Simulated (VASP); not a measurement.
# LaAu3 (Fm-3m) in VASP: further runs

LaAu3 is run at these levels: PBEsol; tasks: single point.

Everything below comes from runs of VASP 6.6.1. Logs are shortened: lines on timing, memory, paths and dates and some standing lists are left out, and cuts for length are marked.

## Step 1: The cell of the first run

The structure is cubic, space group Fm-3m (No. 225). Conventional cell: a = 7.289 Å, b = 7.289 Å, c = 7.289 Å, α = 90.00°, β = 90.00°, γ = 90.00°. Within 4.2 Å of La (site symmetry m-3m) lie 14 Au at 3.16 to 3.64 Å. Au (site symmetry -43m) has 4 La at 3.16 Å and 10 Au at 3.16 to 3.64 Å within 4.2 Å. Au (site symmetry m-3m) has 8 Au at 3.16 Å and 6 La at 3.64 Å within 4.2 Å.

## Step 2: Single point, PBEsol

Input file INCAR:

```
PREC = Accurate
ENCUT = 520
EDIFF = 1E-6
ISMEAR = 1
SIGMA = 0.1
LREAL = F
LASPH = T
NELM = 60
ALGO = Normal
ISIF = 2
LWAVE = F
LCHARG = F
GGA = PS
NBANDS = 30
```

Input file KPOINTS:

```
regular mesh
0
Gamma
  6 6 6
```

Input file POSCAR:

```
LaAu3
1.0
    0.0000000000      3.6442668800      3.6442668800
    3.6442668800      0.0000000000      3.6442668800
    3.6442668800      3.6442668800      0.0000000000
La Au
1 3
Direct
    0.0000000000      0.0000000000      0.0000000000
    0.2500000000      0.2500000000      0.2500000000
    0.7500000000      0.7500000000      0.7500000000
    0.5000000000      0.5000000000      0.5000000000
```

Potentials or basis: VASP PAW PBE potentials, release 64 (La, Au).

Launch:

```
$ cat potpaw_PBE.64/La/POTCAR potpaw_PBE.64/Au/POTCAR > POTCAR
$ mpirun -np 1 vasp_std > vasp.out
```

OUTCAR:

```text
PREC = Accurate
   ENCUT = 520
   EDIFF = 1E-6
   ISMEAR = 1
   LREAL = F
   LASPH = T
   NELM = 60
   ISIF = 2
   GGA = PS

 ion  position               nearest neighbor table
   1  0.000  0.000  0.000-   3 3.16   3 3.16   3 3.16   2 3.16   3 3.16   2 3.16   2 3.16   2 3.16
                             4 3.64   4 3.64   4 3.64   4 3.64   4 3.64   4 3.64
   2  0.250  0.250  0.250-   1 3.16   1 3.16   1 3.16   1 3.16   4 3.16   4 3.16   4 3.16   4 3.16

   3  0.750  0.750  0.750-   4 3.16   4 3.16   4 3.16   1 3.16   4 3.16   1 3.16   1 3.16   1 3.16

   4  0.500  0.500  0.500-   2 3.16   2 3.16   2 3.16   2 3.16   3 3.16   3 3.16   3 3.16   3 3.16
                             1 3.64   1 3.64   1 3.64   1 3.64   1 3.64   1 3.64

  LATTYP: Found a face centered cubic cell.
 ALAT       =     7.2885337600

  Lattice vectors:

 A1 = (   0.0000000000,   3.6442668800,   3.6442668800)
 A2 = (   3.6442668800,   0.0000000000,   3.6442668800)
 A3 = (   3.6442668800,   3.6442668800,   0.0000000000)

Analysis of symmetry for initial positions (statically):
=====================================================================
 Subroutine PRICEL returns:
 Original cell was already a primitive cell.

 Routine SETGRP: Setting up the symmetry group for a
 face centered cubic supercell.

 Subroutine GETGRP returns: Found 48 space group operations
 (whereof 48 operations were pure point group operations)
 out of a pool of 48 trial point group operations.

The static configuration has the point symmetry O_h .

Analysis of symmetry for dynamics (positions and initial velocities):
=====================================================================
 Subroutine PRICEL returns:
 Original cell was already a primitive cell.

 Routine SETGRP: Setting up the symmetry group for a
 face centered cubic supercell.

 Subroutine GETGRP returns: Found 48 space group operations
 (whereof 48 operations were pure point group operations)
 out of a pool of 48 trial point group operations.

The dynamic configuration has the point symmetry O_h .

 Subroutine INISYM returns: Found 48 space group operations
 (whereof 48 operations are pure point group operations),
 and found     1 'primitive' translations

----------------------------------------------------------------------------------------

                                     Primitive cell

  volume of cell :      96.7967

  direct lattice vectors                    reciprocal lattice vectors
     0.000000000  3.644266880  3.644266880    -0.137201807  0.137201807  0.137201807
     3.644266880  0.000000000  3.644266880     0.137201807 -0.137201807  0.137201807
     3.644266880  3.644266880  0.000000000     0.137201807  0.137201807 -0.137201807

  length of vectors
     5.153771647  5.153771647  5.153771647     0.237640500  0.237640500  0.237640500

  position of ions in fractional coordinates (direct lattice)
     0.000000000  0.000000000  0.000000000
     0.250000000  0.250000000  0.250000000
     0.750000000  0.750000000  0.750000000
     0.500000000  0.500000000  0.500000000

  ion indices of the primitive-cell ions
   primitive index   ion index
                 1           1
                 2           2
                 3           3
                 4           4

----------------------------------------------------------------------------------------

 KPOINTS: regular mesh

Automatic generation of k-mesh.
 Grid dimensions read from file:
 generate k-points for:    6    6    6

 Generating k-lattice:

  Cartesian coordinates                     Fractional coordinates (reciprocal lattice)
    -0.022866968  0.022866968  0.022866968     0.166666667  0.000000000  0.000000000
     0.022866968 -0.022866968  0.022866968     0.000000000  0.166666667  0.000000000
     0.022866968  0.022866968 -0.022866968     0.000000000  0.000000000  0.166666667

  Length of vectors
     0.039606750  0.039606750  0.039606750

  Shift w.r.t. Gamma in fractional coordinates (k-lattice)
     0.000000000  0.000000000  0.000000000

 Subroutine IBZKPT returns following result:
 ===========================================

 Found     16 irreducible k-points:

 Following reciprocal coordinates:
            Coordinates               Weight
  0.000000  0.000000  0.000000      1.000000
  0.166667  0.000000  0.000000      8.000000
  0.333333  0.000000  0.000000      8.000000
  0.500000  0.000000  0.000000      4.000000
  0.166667  0.166667  0.000000      6.000000
  0.333333  0.166667  0.000000     24.000000
[... 8 lines left out ...]
 -0.333333  0.333333  0.166667     24.000000
 -0.333333  0.500000  0.166667     12.000000
   k-points           NKPTS =     16   k-points in BZ     NKDIM =     16   number of bands    NBANDS=     30
   number of dos      NEDOS =    301   number of ions     NIONS =      4
   total plane-waves  NPLWV =  64000
   dimension x,y,z NGX =    40 NGY =   40 NGZ =   40
   dimension x,y,z NGXF=    80 NGYF=   80 NGZF=   80
   ions per type =               1   3
   NGX,Y,Z   is equivalent  to a cutoff of  12.90, 12.90, 12.90 a.u.
   NGXF,Y,Z  is equivalent  to a cutoff of  25.81, 25.81, 25.81 a.u.
 SYSTEM =  unknown system
   PREC   = accura    normal or accurate (medium, high low for compatibility)
   ISTART =      0    job   : 0-new  1-cont  2-samecut
   ICHARG =      2    charge: 1-file 2-atom 10-const
   ISPIN  =      1    spin polarized calculation?
   LNONCOLLINEAR =      F non collinear calculations
   LSORBIT =      F    spin-orbit coupling
   LASPH  =      T    aspherical Exc in radial PAW
   ENCUT  =  520.0 eV  38.22 Ry    6.18 a.u.   9.58  9.58  9.58*2*pi/ulx,y,z
   NELM   =     60;   NELMIN=  2; NELMDL= -5     # of ELM steps
   EDIFF  = 0.1E-05   stopping-criterion for ELM
   LREAL  =      F    real-space projection
   EDIFFG = 0.1E-04   stopping-criterion for IOM
   NSW    =      0    number of steps for IOM
   IBRION =     -1    ionic relax: 0-MD 1-quasi-New 2-CG
   NFREE  =      0    steps in history (QN), initial steepest desc. (CG)
   ISIF   =      2    stress and relaxation
   ISYM   =      2    0-nonsym 1-usesym 2-fastsym
   POTIM  = 0.5000    time-step for ionic-motion
   TEBEG  =    0.0;   TEEND  =   0.0 temperature during run
   PSTRESS=    0.0 pullay stress
   NELECT =      44.0000    total number of electrons
   NUPDOWN=      -1.0000    fix difference up-down
   EMIN   =  10.00;   EMAX   =-10.00  energy-range for DOS
   EFERMI =   0.00;   METHOD = LEGACY
   ISMEAR =     1;   SIGMA  =   0.10  broadening in eV -4-tet -1-fermi 0-gaus
   EFERMI_NEDOS =   21; number of points for ismear=-14 and -15
   IALGO  =     38    algorithm
   IMIX   =      4    mixing-type and parameters
     AMIX     =   0.40;   BMIX     =  1.00
     AMIX_MAG =   1.60;   BMIX_MAG =  1.00
  volume/ion in A,a.u.               =      24.20       163.30
  Fermi-wavevector in a.u.,A,eV,Ry     =   1.258748  2.378689 21.557713  1.584447
  Thomas-Fermi vector in A             =   2.392342
   LORBIT       =      0    0 simple, 1 ext, 2 COOP (PROOUT), +10 PAW based schemes
   GGA     = PS    functional components
   LHFCALC =     F    Hartree Fock is set to
   AEXX    =    0.0000 exact exchange contribution
   IVDW    =     0    specifies the selected vdW correction
   LEPSILON=     F    determine dielectric tensor
   LRPA    =     F    only Hartree local field effects (RPA)
 non-spin polarized calculation
 Methfessel and Paxton  Order N= 1 SIGMA  =   0.10
  energy-cutoff  :      520.00
  volume of cell :       96.80
 maximum number of plane-waves:      2637
 NGX is ok and might be reduce to    40
   NGX = 19   NGY = 19   NGZ = 19

 number of electron      44.0000001 magnetization

 Free energy of the ion-electron system (eV)
  ---------------------------------------------------
  ext. energy  EPLUGINS =         0.00000000
  ---------------------------------------------------
  free energy    TOTEN  =       -19.23621290 eV

  energy without entropy =      -19.23364969  energy(sigma->0) =      -19.23535849

 E-fermi :   7.3158     XC(G=0): -11.0815

 val. band max:        7.3016583042   @ k =  -0.3333   0.3333   0.1667
 cond. band min:       7.5858997970   @ k =   0.3333   0.3333   0.0000
 fundamental gap:      0.2842414928
 Fermi energy:         7.3158064486

 k-point     1 :       0.0000    0.0000    0.0000
  band No.  band energies     occupation
      1     -25.4622      2.00000
      2      -9.1845      2.00000
      3      -9.1845      2.00000
      4      -9.1845      2.00000
      5       0.2873      2.00000
      6       2.2064      2.00000
[... 22 lines left out ...]
     29       9.3542      0.00000
     30       9.3542      0.00000

 k-point     2 :       0.1667    0.0000    0.0000
  band No.  band energies     occupation
      1     -25.4610      2.00000
      2      -9.2079      2.00000
      3      -9.1862      2.00000
      4      -9.1862      2.00000
      5       0.6212      2.00000
      6       2.3403      2.00000
[... 22 lines left out ...]
     29       9.3877      0.00000
     30       9.3877      0.00000

 k-point     3 :       0.3333    0.0000    0.0000
  band No.  band energies     occupation
      1     -25.4587      2.00000
      2      -9.2529      2.00000
      3      -9.1896      2.00000
      4      -9.1896      2.00000
      5       1.4455      2.00000
      6       2.5999      2.00000
[... 22 lines left out ...]
     29       9.4464      0.00000
     30       9.4464      0.00000

 k-point     4 :       0.5000    0.0000    0.0000
  band No.  band energies     occupation
      1     -25.4576      2.00000
      2      -9.2744      2.00000
      3      -9.1912      2.00000
      4      -9.1912      2.00000
      5       2.1559      2.00000
      6       2.7927      2.00000
[... 352 lines left out ...]
     29       9.4199      0.00000
     30       9.4696      0.00000

 k-point    15 :      -0.3333    0.3333    0.1667
  band No.  band energies     occupation
      1     -25.4565      2.00000
      2      -9.2482      2.00000
      3      -9.2257      2.00000
      4      -9.1962      2.00000
      5       2.0253      2.00000
      6       2.3143      2.00000
[... 22 lines left out ...]
     29       9.4029      0.00000
     30       9.4176      0.00000

 k-point    16 :      -0.3333    0.5000    0.1667
  band No.  band energies     occupation
      1     -25.4562      2.00000
      2      -9.2576      2.00000
      3      -9.2163      2.00000
      4      -9.1990      2.00000
      5       2.0194      2.00000
      6       2.0643      2.00000
[... 22 lines left out ...]
     29       9.3964      0.00000
     30       9.4387      0.00000

------------------------ aborting loop because EDIFF is reached ----------------------------------------

  FORCE on cell =-STRESS in cart. coord.  units (eV):
  Direction    XX          YY          ZZ          XY          YZ          ZX
  --------------------------------------------------------------------------------------
  -------------------------------------------------------------------------------------
  Total       -5.4643610     -5.4643610     -5.4643610     -0.0000000     -0.0000000      0.0000000
  in kB      -90.4460175    -90.4460175    -90.4460175     -0.0000000     -0.0000000      0.0000000
  external PRESSURE =     -90.4460175 kB  Pullay stress =       0.0000000 kB

 VOLUME and BASIS-vectors are now :
 -----------------------------------------------------------------------------
  energy-cutoff  :      520.00
  volume of cell :       96.80
      direct lattice vectors                 reciprocal lattice vectors
     0.000000000  3.644266880  3.644266880    -0.137201807  0.137201807  0.137201807
     3.644266880  0.000000000  3.644266880     0.137201807 -0.137201807  0.137201807
     3.644266880  3.644266880  0.000000000     0.137201807  0.137201807 -0.137201807

 POSITION                                       TOTAL-FORCE (eV/Angst)
 -----------------------------------------------------------------------------------
      0.00000      0.00000      0.00000         0.000000      0.000000      0.000000
      1.82213      1.82213      1.82213         0.000000      0.000000     -0.000000
      5.46640      5.46640      5.46640        -0.000000     -0.000000      0.000000
      3.64427      3.64427      3.64427         0.000000      0.000000      0.000000
 -----------------------------------------------------------------------------------
    total drift:                               -0.000000      0.000000      0.000000

  FREE ENERGIE OF THE ION-ELECTRON SYSTEM (eV)
  ---------------------------------------------------
  free  energy   TOTEN  =       -19.2362128966 eV

  energy  without entropy=      -19.2336496887  energy(sigma->0) =      -19.23535849
```

It used 140 s of CPU time on 1 thread of AMD EPYC 7R13 Processor (Zen 3), with other jobs on the host.

What came out:

| Quantity | Value |
| --- | --- |
| Free energy | -19.2362 eV |
| Pressure | -9.0 GPa |
| Band gap on the k mesh | zero (band 22 reaches 8.25 eV, above the bottom of band 23 at 6.89 eV) |

Caveat: the PAW data sets were made with another functional, which shifts forces and pressure a little; spin-orbit coupling is left out, which moves the levels of the heavy elements.

## Step 3: Single point, PBEsol

This run uses another cell than the first one, of 25.10 Å³/atom, 1.037 times its volume.

Input file INCAR:

```
  ALGO = Normal
  EDIFF = 1E-7
  ENCUT = 520
  GGA = PS
  ISIF = 2
  ISMEAR = 1
  LASPH = True
  LCHARG = False
  LREAL = False
  LWAVE = False
  NBANDS = 30
  NELM = 80
  PREC = Accurate
  SIGMA = 0.1
```

Input file KPOINTS:

```
k-points
0
Gamma
  6 6 6
```

Input file POSCAR:

```
LaAu3
1.0
    0.0000000000      3.6887135395      3.6887135395
    3.6887135395      0.0000000000      3.6887135395
    3.6887135395      3.6887135395      0.0000000000
La Au
1 3
Direct
    0.0000000000      0.0000000000      0.0000000000
    0.2500000000      0.2500000000      0.2500000000
    0.7500000000      0.7500000000      0.7500000000
    0.5000000000      0.5000000000      0.5000000000
```

Potentials or basis: VASP PAW PBE potentials, release 64 (La, Au).

Launch:

```
$ cat potpaw_PBE.64/La/POTCAR potpaw_PBE.64/Au/POTCAR > POTCAR
$ mpirun -np 1 vasp_std > vasp.out
```

It used 160 s of CPU time on 1 thread of AMD EPYC 7R13 Processor (Zen 3) (shared host).

The run converged. Its results:

```
Free energy            : -19.0160 eV
Pressure               : -10.7 GPa
Band gap on the k mesh : zero (band 22 reaches 7.81 eV, above the bottom of band 23 at 6.51 eV)
```

Levels at points of the mesh, in eV from the Fermi level:
| k point | band 19 | band 20 | band 21 | band 22 | band 23 | band 24 | band 25 | band 26 |
| --- | --- | --- | --- | --- | --- | --- | --- | --- |
| (0.00, 0.00, 0.00) | -2.89 | -2.89 | -0.22 | 0.90 | 0.90 | 0.90 | 1.59 | 1.59 |
| (0.50, 0.00, 0.00) | -2.70 | -2.70 | -2.16 | 0.46 | 0.46 | 0.65 | 1.80 | 1.80 |
| (0.50, 0.50, 0.00) | -2.81 | -2.35 | -2.28 | -1.05 | 0.65 | 0.65 | 1.87 | 1.87 |

Caveat: the PAW data sets were made with another functional, which shifts forces and pressure a little; spin-orbit coupling is left out, which moves the levels of the heavy elements.
